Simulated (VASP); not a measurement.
# Ba2H3NO6: formation energy of a vacancy on the Ba site, part 6 of 11

Aim: the formation energy and local structure of a vacancy on the Ba site in Ba2H3NO6. The start is a cell from a database of measured crystal structures.

VASP 6.6.1, plane waves and PAW; the level of theory is named at each step.

So far. Step 5 (Reference Ba): The start already met the threshold, so nothing moved. Step 5 (Reference Ba): Energy at zero smearing: -1.91204 eV.

## (7) Going on with the relaxation, charge 0

Level of this step: PBE, spin-polarised, with small moments to start from; plane waves and PAW (Ba_sv, O, N, H) (VASP).

The relaxation goes on from where it stopped.

The input, INCAR:

```
SYSTEM = Ba3H6N2O12
PREC = Normal
ENCUT = 400
EDIFF = 1E-05
NELM = 120
ISMEAR = 0
SIGMA = 0.05
LREAL = Auto
ALGO = Fast
GGA = PE
NBANDS = 95
ISPIN = 2
MAGMOM = 0 0 0 0.6 0.6 0.6 0 0 0.6 0 0 0 0 0 0 0 0 0 0 0 0 0 0
LORBIT = 11
LWAVE = True
LCHARG = .TRUE.
NCORE = 4
IBRION = 2
NSW = 50
ISIF = 2
EDIFFG = -0.03
POTIM = 0.25
MAXMIX = 40
ISYM = 0
```

The input, POSCAR:

```
Ba3H6N2O12
1.0
    7.0720693552      0.0000000000      0.0000000000
   -3.5360346776      6.1245917190      0.0000000000
    0.0000000000      0.0000000000      7.6799165504
Ba O N H
3 12 2 6
Direct
    0.6665160170      0.3337719429      0.4998777555
    0.3316983273      0.6646044058      0.0005653242
    0.3336822651      0.6675089370      0.5007354787
    0.0190616041      0.4486497881      0.2656930777
    0.0171420264      0.4470249029      0.7359076466
    0.5501346141      0.5689032157      0.2648948054
    0.5498192405      0.5670581323      0.7356789441
    0.4298354768      0.9822160460      0.2646323550
    0.4302178801      0.9821999197      0.7371052768
    0.8320196307      0.0200411765      0.9975457755
    0.8227489317      0.0044367186      0.4991039213
    0.9781654655      0.8098179911      0.9994539779
    0.9948836008      0.8180510889      0.4992899422
    0.1881914700      0.1671063138      0.0038082553
    0.1812663614      0.1765205425      0.5024409207
    0.9996427730      0.9987244608      0.0012252883
    0.9995791702      0.9996345336      0.5001405362
    0.9645113340      0.2993175417      0.2239925033
    0.9607749266      0.2972954067      0.7777952165
    0.6991975211      0.6635833179      0.2222792008
    0.6989709100      0.6620227281      0.7779115576
    0.3357993289      0.0375603089      0.2214224706
    0.3356670946      0.0372398103      0.7786048298
```

The input, KPOINTS:

```
Automatic mesh
0
Gamma
2 2 2
0 0 0
```

The projector-augmented-wave data sets are Ba_sv, O, N and H (PBE family, release 64).

Launch:

```
> mpirun -np 4 vasp_std
```

Log:

```text
[... set-up lines as in an earlier step ...]
 entering main loop
       N       E                     dE             d eps       ncg     rms          rms(c)
DAV:   1     0.661990928401E+03    0.66199E+03   -0.50079E+04  3040   0.919E+02
DAV:   2    -0.922925972039E+02   -0.75428E+03   -0.72649E+03  3921   0.251E+02
DAV:   3    -0.146441971426E+03   -0.54149E+02   -0.53537E+02  3760   0.683E+01
DAV:   4    -0.147992372566E+03   -0.15504E+01   -0.15463E+01  4656   0.945E+00
DAV:   5    -0.148009069666E+03   -0.16697E-01   -0.16694E-01  3785   0.996E-01    0.273E+01
RMM:   6    -0.132922191896E+03    0.15087E+02   -0.46437E+01  3040   0.161E+01    0.153E+01
RMM:   7    -0.131039303029E+03    0.18829E+01   -0.61584E+00  3040   0.664E+00    0.120E+01
RMM:   8    -0.130358593387E+03    0.68071E+00   -0.12291E+00  3044   0.286E+00    0.851E+00
RMM:   9    -0.130643011577E+03   -0.28442E+00   -0.12330E+00  3040   0.297E+00    0.889E+00
RMM:  10    -0.130231182103E+03    0.41183E+00   -0.34785E-01  3040   0.153E+00    0.633E+00
RMM:  11    -0.130093536521E+03    0.13765E+00   -0.21388E-01  3040   0.119E+00    0.529E+00
RMM:  12    -0.130122303660E+03   -0.28767E-01   -0.17424E-01  3040   0.114E+00    0.601E+00
RMM:  13    -0.130083171052E+03    0.39133E-01   -0.10500E-01  3040   0.882E-01    0.455E+00
RMM:  14    -0.130066601023E+03    0.16570E-01   -0.40644E-02  3040   0.686E-01    0.443E+00
RMM:  15    -0.130043846576E+03    0.22754E-01   -0.99683E-03  3051   0.337E-01    0.367E+00
RMM:  16    -0.130012765333E+03    0.31081E-01   -0.14917E-02  3059   0.309E-01    0.284E+00
RMM:  17    -0.130012005474E+03    0.75986E-03   -0.90864E-03  3050   0.307E-01    0.326E+00
RMM:  18    -0.130008333695E+03    0.36718E-02   -0.27672E-03  3046   0.228E-01    0.326E+00
RMM:  19    -0.130009536573E+03   -0.12029E-02   -0.11060E-02  3219   0.352E-01    0.409E+00
RMM:  20    -0.130005720293E+03    0.38163E-02   -0.16181E-03  3045   0.169E-01    0.406E+00
RMM:  21    -0.129995815278E+03    0.99050E-02   -0.98832E-03  3334   0.294E-01    0.405E+00
RMM:  22    -0.129954156869E+03    0.41658E-01   -0.18452E-02  3409   0.342E-01    0.306E+00
RMM:  23    -0.129931662179E+03    0.22495E-01   -0.92867E-03  3339   0.252E-01    0.209E+00
RMM:  24    -0.129937917269E+03   -0.62551E-02   -0.47872E-03  3215   0.233E-01    0.214E+00
RMM:  25    -0.129943788986E+03   -0.58717E-02   -0.17561E-03  3085   0.132E-01    0.218E+00
RMM:  26    -0.129948852173E+03   -0.50632E-02   -0.93426E-03  3432   0.243E-01    0.198E+00
RMM:  27    -0.129927780533E+03    0.21072E-01   -0.18375E-02  3814   0.334E-01    0.109E+00
RMM:  28    -0.129929412901E+03   -0.16324E-02   -0.23011E-03  3182   0.172E-01    0.110E+00
RMM:  29    -0.129928969513E+03    0.44339E-03   -0.63290E-04  3056   0.111E-01    0.104E+00
RMM:  30    -0.129926671163E+03    0.22983E-02   -0.13588E-03  3166   0.125E-01    0.993E-01
RMM:  31    -0.129915724668E+03    0.10946E-01   -0.34498E-03  3615   0.152E-01    0.909E-01
RMM:  32    -0.129906760064E+03    0.89646E-02   -0.34281E-03  3611   0.156E-01    0.888E-01
RMM:  33    -0.129902313937E+03    0.44461E-02   -0.35829E-03  3681   0.176E-01    0.778E-01
RMM:  34    -0.129899269259E+03    0.30447E-02   -0.25165E-03  3541   0.140E-01    0.452E-01
RMM:  35    -0.129899795165E+03   -0.52591E-03   -0.44412E-04  3066   0.794E-02    0.225E-01
RMM:  36    -0.129900283167E+03   -0.48800E-03   -0.53725E-04  3080   0.792E-02    0.207E-01
RMM:  37    -0.129900290283E+03   -0.71167E-05   -0.42640E-04  3084   0.550E-02    0.219E-01
RMM:  38    -0.129900210328E+03    0.79955E-04   -0.13082E-04  2913   0.399E-02    0.743E-02
RMM:  39    -0.129900301947E+03   -0.91618E-04   -0.62093E-05  2663   0.263E-02    0.704E-02
RMM:  40    -0.129900303692E+03   -0.17448E-05   -0.32498E-05  2383   0.174E-02
   1 F= -.12990030E+03 E0= -.12988839E+03  d E =-.129900E+03  mag=    -0.4744
 curvature:   0.00 expect dE= 0.000E+00 dE for cont linesearch  0.000E+00
 trial: gam= 0.00000 g(F)=  0.419E-02 g(S)=  0.000E+00 ort = 0.000E+00 (trialstep = 0.100E+01)
 search vector abs. value=  0.419E-02
 bond charge predicted
       N       E                     dE             d eps       ncg     rms          rms(c)
DAV:   1    -0.129902452198E+03   -0.21503E-02   -0.35865E-01  3280   0.183E+00    0.519E-01
RMM:   2    -0.129902411601E+03    0.40597E-04   -0.82722E-03  3040   0.280E-01    0.338E-01
RMM:   3    -0.129902127396E+03    0.28420E-03   -0.86946E-04  3040   0.109E-01    0.206E-01
RMM:   4    -0.129902297756E+03   -0.17036E-03   -0.42391E-04  3025   0.674E-02    0.167E-01
RMM:   5    -0.129902260630E+03    0.37126E-04   -0.17512E-04  2971   0.446E-02    0.478E-02
RMM:   6    -0.129902302673E+03   -0.42043E-04   -0.53861E-05  2674   0.221E-02    0.785E-02
RMM:   7    -0.129902297191E+03    0.54819E-05   -0.22834E-05  2277   0.157E-02
   2 F= -.12990230E+03 E0= -.12989047E+03  d E =-.199350E-02  mag=    -0.4696
[... from here on, the cycles between the ionic steps are left out ...]
   3 F= -.12990230E+03 E0= -.12989053E+03  d E =-.199937E-02  mag=    -0.4702
   4 F= -.12990385E+03 E0= -.12989196E+03  d E =-.154886E-02  mag=    -0.4710
   5 F= -.12990406E+03 E0= -.12989223E+03  d E =-.176086E-02  mag=    -0.4705
   6 F= -.12990539E+03 E0= -.12989347E+03  d E =-.132115E-02  mag=    -0.4730
   7 F= -.12990702E+03 E0= -.12989504E+03  d E =-.295935E-02  mag=    -0.4849
   8 F= -.12990796E+03 E0= -.12989591E+03  d E =-.940364E-03  mag=    -0.4857
   9 F= -.12991019E+03 E0= -.12989818E+03  d E =-.316393E-02  mag=    -0.4862
  10 F= -.12991197E+03 E0= -.12989998E+03  d E =-.494201E-02  mag=    -0.4907
  11 F= -.12991315E+03 E0= -.12990114E+03  d E =-.118578E-02  mag=    -0.4908
  12 F= -.12991337E+03 E0= -.12990134E+03  d E =-.140108E-02  mag=    -0.4912
  13 F= -.12991482E+03 E0= -.12990274E+03  d E =-.145540E-02  mag=    -0.4934
  14 F= -.12991729E+03 E0= -.12990512E+03  d E =-.392326E-02  mag=    -0.4936
  15 F= -.12991749E+03 E0= -.12990527E+03  d E =-.412244E-02  mag=    -0.4940
  16 F= -.12991983E+03 E0= -.12990750E+03  d E =-.233982E-02  mag=    -0.4946
  17 F= -.12992069E+03 E0= -.12990829E+03  d E =-.320417E-02  mag=    -0.4943
  18 F= -.12992175E+03 E0= -.12990928E+03  d E =-.105204E-02  mag=    -0.4920
  19 F= -.12992209E+03 E0= -.12990964E+03  d E =-.139247E-02  mag=    -0.4930
  20 F= -.12992344E+03 E0= -.12991092E+03  d E =-.135151E-02  mag=    -0.4927
  21 F= -.12992416E+03 E0= -.12991153E+03  d E =-.207498E-02  mag=    -0.4936
  22 F= -.12992549E+03 E0= -.12991275E+03  d E =-.132760E-02  mag=    -0.4981
  23 F= -.12992684E+03 E0= -.12991378E+03  d E =-.267538E-02  mag=    -0.5078
  24 F= -.12992804E+03 E0= -.12991487E+03  d E =-.119948E-02  mag=    -0.5118
  25 F= -.12992847E+03 E0= -.12991522E+03  d E =-.163409E-02  mag=    -0.5153
  26 F= -.12992854E+03 E0= -.12991526E+03  d E =-.170827E-02  mag=    -0.5170
  27 F= -.12992912E+03 E0= -.12991584E+03  d E =-.575635E-03  mag=    -0.5148
  28 F= -.12992931E+03 E0= -.12991605E+03  d E =-.763320E-03  mag=    -0.5126
  29 F= -.12992985E+03 E0= -.12991655E+03  d E =-.544583E-03  mag=    -0.5125
  30 F= -.12993110E+03 E0= -.12991778E+03  d E =-.179497E-02  mag=    -0.5131
  31 F= -.12993190E+03 E0= -.12991820E+03  d E =-.259026E-02  mag=    -0.5229
  32 F= -.12993217E+03 E0= -.12991847E+03  d E =-.271051E-03  mag=    -0.5234
  33 F= -.12993282E+03 E0= -.12991903E+03  d E =-.925077E-03  mag=    -0.5255
  34 F= -.12993335E+03 E0= -.12991941E+03  d E =-.145070E-02  mag=    -0.5303
  35 F= -.12993335E+03 E0= -.12991942E+03  d E =-.144850E-02  mag=    -0.5302
  36 F= -.12993344E+03 E0= -.12991951E+03  d E =-.898666E-04  mag=    -0.5302
  37 F= -.12993364E+03 E0= -.12991971E+03  d E =-.295878E-03  mag=    -0.5304
  38 F= -.12993377E+03 E0= -.12991984E+03  d E =-.423600E-03  mag=    -0.5300
  39 F= -.12993387E+03 E0= -.12991994E+03  d E =-.102606E-03  mag=    -0.5295
  40 F= -.12993399E+03 E0= -.12992008E+03  d E =-.218945E-03  mag=    -0.5275
  41 F= -.12993410E+03 E0= -.12992022E+03  d E =-.111902E-03  mag=    -0.5273
 ZBRENT: can't locate minimum, use default step
 trial-energy change:   -0.000112  1 .order   -0.000113   -0.000124   -0.000102
 step:   1.5495(harm=  2.2486)  dis= 0.00187  next Energy=  -129.934347 (dE=-0.359E-03)
 bond charge predicted
       N       E                     dE             d eps       ncg     rms          rms(c)
DAV:   1    -0.129934290190E+03   -0.19060E-03   -0.54900E-02  3054   0.766E-01    0.150E-01
RMM:   2    -0.129934294078E+03   -0.38879E-05   -0.10102E-03  3040   0.103E-01    0.184E-02
RMM:   3    -0.129934329094E+03   -0.35016E-04   -0.71221E-05  2834   0.308E-02    0.957E-03
RMM:   4    -0.129934333252E+03   -0.41588E-05   -0.15775E-05  2212   0.128E-02
  42 F= -.12993433E+03 E0= -.12992047E+03  d E =-.344546E-03  mag=    -0.5267
 curvature:  -1.69 expect dE=-0.158E-03 dE for cont linesearch -0.490E-04
 trial: gam=-0.07737 g(F)=  0.936E-04 g(S)=  0.000E+00 ort = 0.127E-03 (trialstep = 0.620E+00)
 search vector abs. value=  0.772E-04
 reached required accuracy - stopping structural energy minimisation
 writing wavefunctions
```

Wall time 6.7 min (4 MPI ranks of AMD EPYC 9R45, shared host); peak memory 0.67 GiB; 27 min of CPU time.

OUTCAR, selected parts (step 7):

```text
   NELECT =     118.0000    total number of electrons

 E-fermi :  -1.2453

 spin component 1
 k-point     1 :       0.0000    0.0000    0.0000
  band No.  band energies     occupation
    ...
     55      -1.4279      1.00000
     56      -1.3880      0.99997
     57      -1.3617      0.99951
     58      -1.3358      0.99477
     59      -1.2936      0.91407
     60      -1.2005      0.10272
     61       2.0576      0.00000
     62       2.4841      0.00000
     63       3.8362      0.00000
     64       4.7861      0.00000
    ...

 k-point     2 :       0.5000    0.0000    0.0000
  band No.  band energies     occupation
    ...
     55      -1.5702      1.00000
     56      -1.5067      1.00000
     57      -1.4296      1.00000
     58      -1.3319      0.99284
     59      -1.2948      0.91955
     60      -1.1075      0.00005
     61       2.1687      0.00000
     62       2.4348      0.00000
     63       4.8834      0.00000
     64       5.1686      0.00000
    ...

  Total       -9.6333842     -9.6745551     -9.1468704     -0.2326140      0.1367212      0.2354284
  in kB      -46.3990736    -46.5973727    -44.0557861     -1.1203822      0.6585161      1.1339381
  external PRESSURE =     -45.6840775 kB  Pullay stress =       0.0000000 kB

 POSITION                                       TOTAL-FORCE (eV/Angst)
 -----------------------------------------------------------------------------------
      3.55120      2.04897      3.83208         0.005208      0.000025     -0.011867
     -0.01770      4.05230      0.00706        -0.013304     -0.004017      0.003069
      0.02948      4.08922      3.83624        -0.002195      0.002152      0.005992
     -1.48715      2.79942      2.04484         0.004075      0.000786     -0.006123
     -1.49855      2.77787      5.65304         0.000903     -0.003444      0.005317
      1.88051      3.43681      2.00729         0.006831      0.004515     -0.007859
      1.87911      3.41504      5.67677         0.014289      0.009131      0.004727
     -0.40289      6.02547      2.00802        -0.010440     -0.002165     -0.001843
     -0.37172      6.01507      5.66980        -0.014966      0.001853      0.000711
      5.81208      0.22579      7.64042        -0.002334      0.013139     -0.004787
      5.79703      0.02111      3.81708         0.004825      0.008571     -0.010677
      3.95110      4.92565      7.67357        -0.017727     -0.018125     -0.003367
      4.14167      5.01256      3.85085         0.000922      0.009943      0.004090
      0.81076      0.96347      0.03234        -0.000399      0.009110      0.003563
      0.64575      1.08088      3.91921        -0.002281     -0.007374      0.011856
      3.52379      6.12136      7.67508         0.017755     -0.003146      0.008140
      3.52765      6.11950      3.86180        -0.000229     -0.003877     -0.004073
      5.68595      1.89334      1.68620        -0.003011     -0.004801     -0.006422
      5.65719      1.87636      6.03185         0.004001     -0.001382      0.010141
      2.61505      3.96913      1.63232        -0.001478     -0.011740      0.001859
      2.60434      3.95187      6.06388        -0.000774     -0.010985      0.000652
      2.32928      0.28774      1.59818         0.005339      0.011579     -0.005552
      2.32622      0.26271      6.01869         0.004988      0.000251      0.002453
 -----------------------------------------------------------------------------------
    total drift:                                0.000586      0.005103     -0.000328

  FREE ENERGIE OF THE ION-ELECTRON SYSTEM (eV)
  ---------------------------------------------------
  free  energy   TOTEN  =      -129.9343332525 eV

  energy  without entropy=     -129.9066050816  energy(sigma->0) =     -129.92046917

 magnetization (x)
# of ion       s       p       d       tot
------------------------------------------
    1        0.000  -0.001   0.001   0.000
    2        0.000  -0.001   0.001   0.000
    3        0.000  -0.006   0.002  -0.004
    4       -0.000  -0.007   0.000  -0.007
    5       -0.003  -0.210   0.000  -0.213
    6       -0.003  -0.213   0.000  -0.216
    7        0.003   0.197   0.000   0.200
    8        0.003   0.207   0.000   0.210
    9       -0.003  -0.216   0.000  -0.219
   10       -0.000  -0.034   0.000  -0.035
   11       -0.000  -0.025   0.000  -0.026
   12       -0.000  -0.033   0.000  -0.033
   13       -0.000  -0.028   0.000  -0.029
   14       -0.000  -0.031   0.000  -0.031
   15       -0.001  -0.038   0.000  -0.039
   16        0.000   0.002   0.000   0.003
   17        0.000   0.002   0.000   0.003
   18        0.000  -0.000   0.000   0.000
   19        0.004  -0.002   0.000   0.001
   20        0.004  -0.003   0.000   0.001
   21       -0.003   0.002   0.000  -0.001
   22       -0.003   0.002   0.000  -0.001
   23        0.004  -0.003   0.000   0.001
--------------------------------------------------
tot         -0.000  -0.438   0.004  -0.434

[... 6 parts as in an earlier step ...]

[... 14 further parts left out ...]
```

CONTCAR:

```
Ba3H6N2O12
   1.00000000000000
     7.0720693552000000    0.0000000000000000    0.0000000000000000
    -3.5360346776000000    6.1245917189999997    0.0000000000000000
     0.0000000000000000    0.0000000000000000    7.6799165503999998
  Ba              O               N               H
     3    12     2     6
Direct
     0.6694177701065566    0.3345476865602590    0.4989746268839654
     0.3283186158542271    0.6616433431758053    0.0009193225481644
     0.3380046034052009    0.6676728057361095    0.4995155919702972
     0.0182543271092847    0.4570783106604236    0.2662576668418403
     0.0148829207064210    0.4535603657201105    0.7360814835975575
     0.5464812743652984    0.5611493572145090    0.2613685355178662
     0.5445063157146117    0.5575941420515523    0.7391704648387862
     0.4349382922864209    0.9838150161737886    0.2614640800496534
     0.4384976858416965    0.9821182314827650    0.7382634613572503
     0.8402697596685114    0.0368667306367691    0.9948569111071228
     0.8214316646204131    0.0034469551921437    0.4970213182407551
     0.9608119286892681    0.8042409220993914    0.9991737216932135
     0.9948532113366131    0.8184309472122995    0.5014185056628946
     0.1932987985319966    0.1573118249841754    0.0042111792847401
     0.1795514317060801    0.1764821438888660    0.5103190443717281
     0.9980047799013583    0.9994721970064959    0.9993704164365412
     0.9983983445647296    0.9991689495898832    0.5028437906326122
     0.9585700172873911    0.3091375776856018    0.2195597357396567
     0.9531168441771457    0.3063647873835267    0.7854051764900604
     0.6938034460808704    0.6480641550993561    0.2125435702440560
     0.6908812158304221    0.6452469470883497    0.7895759394105075
     0.3528544488619715    0.0469809718587475    0.2080984761126272
     0.3503782732535240    0.0428948612990503    0.7836920409681190
```

Step by step (22 of 42):

```
step  energy less that of the first step (eV)  largest force (eV/Å)
   1                                   0.0000                0.2098
   3                                  -0.0020                0.1335
   5                                  -0.0038                0.1423
   7                                  -0.0067                0.2481
   9                                  -0.0099                0.1651
  11                                  -0.0128                0.1320
  13                                  -0.0145                0.1103
  15                                  -0.0172                0.1840
  17                                  -0.0204                0.1276
  19                                  -0.0218                0.0861
  21                                  -0.0239                0.2277
  22                                  -0.0252                0.1568
  24                                  -0.0277                0.1249
  26                                  -0.0282                0.0992
  28                                  -0.0290                0.0833
  30                                  -0.0308                0.1050
  32                                  -0.0319                0.1631
  34                                  -0.0330                0.0623
  36                                  -0.0331                0.0508
  38                                  -0.0335                0.0607
  40                                  -0.0337                0.0694
  42                                  -0.0340                0.0256
```

The atoms that moved most (Å):

```
atom      dx      dy      dz  length
 H22   0.087   0.058  -0.102   0.146
 H21   0.002  -0.103   0.090   0.136
 H20   0.017  -0.095  -0.075   0.122
 H19  -0.086   0.056   0.058   0.118
 O12  -0.103  -0.034  -0.002   0.109
 O10  -0.001   0.103  -0.021   0.105
 H18  -0.077   0.060  -0.034   0.103
 H23   0.084   0.035   0.039   0.099
```

The relaxed structure:

```xyz
23
Lattice="7.0721 0.0000 0.0000 -3.5360 6.1246 0.0000 0.0000 0.0000 7.6799" Properties=species:S:1:pos:R:3 pbc="T T T"
Ba    3.5512    2.0490    3.8321
Ba   -0.0177    4.0523    0.0071
Ba    0.0295    4.0892    3.8362
O    -1.4871    2.7994    2.0448
O    -1.4986    2.7779    5.6530
O     1.8805    3.4368    2.0073
O     1.8791    3.4150    5.6768
O    -0.4029    6.0255    2.0080
O    -0.3717    6.0151    5.6698
O     5.8121    0.2258    7.6404
O     5.7970    0.0211    3.8171
O     3.9511    4.9256    7.6736
O     4.1417    5.0126    3.8509
O     0.8108    0.9635    0.0323
O     0.6458    1.0809    3.9192
N     3.5238    6.1214   -0.0048
N     3.5276    6.1195    3.8618
H     5.6860    1.8933    1.6862
H     5.6572    1.8764    6.0318
H     2.6150    3.9691    1.6323
H     2.6043    3.9519    6.0639
H     2.3293    0.2877    1.5982
H     2.3262    0.2627    6.0187
```

Numbers from this step:

```
electronic cycles                                 : 232
electrons                                         : 118
free energy (TOTEN)                               : -129.9343 eV
energy at zero smearing                           : -129.9205 eV
Fermi energy                                      : -1.245 eV
moment of the cell, from the last line of the log : -0.5267 μB
```

(Part 6 of 11 ends here.)

[Lines on the potential files, build, host, timing and source positions are cut from VASP's logs without a mark.]

[Logs are printed without paths, hosts, clocks, repeated set-up lines and the standing remarks that a program may print on its own settings, such as how far it seeks lower states.]

[Hosts, paths, dates, database ids (printed as entryN), source tags and the programs' standing remarks are cut or masked in the printed files.]

[In band tables of VASP the shares of atoms and orbitals are scaled to a sum of 1 inside the atoms' spheres.]

[Runs that stopped without an error message from VASP are left out.]
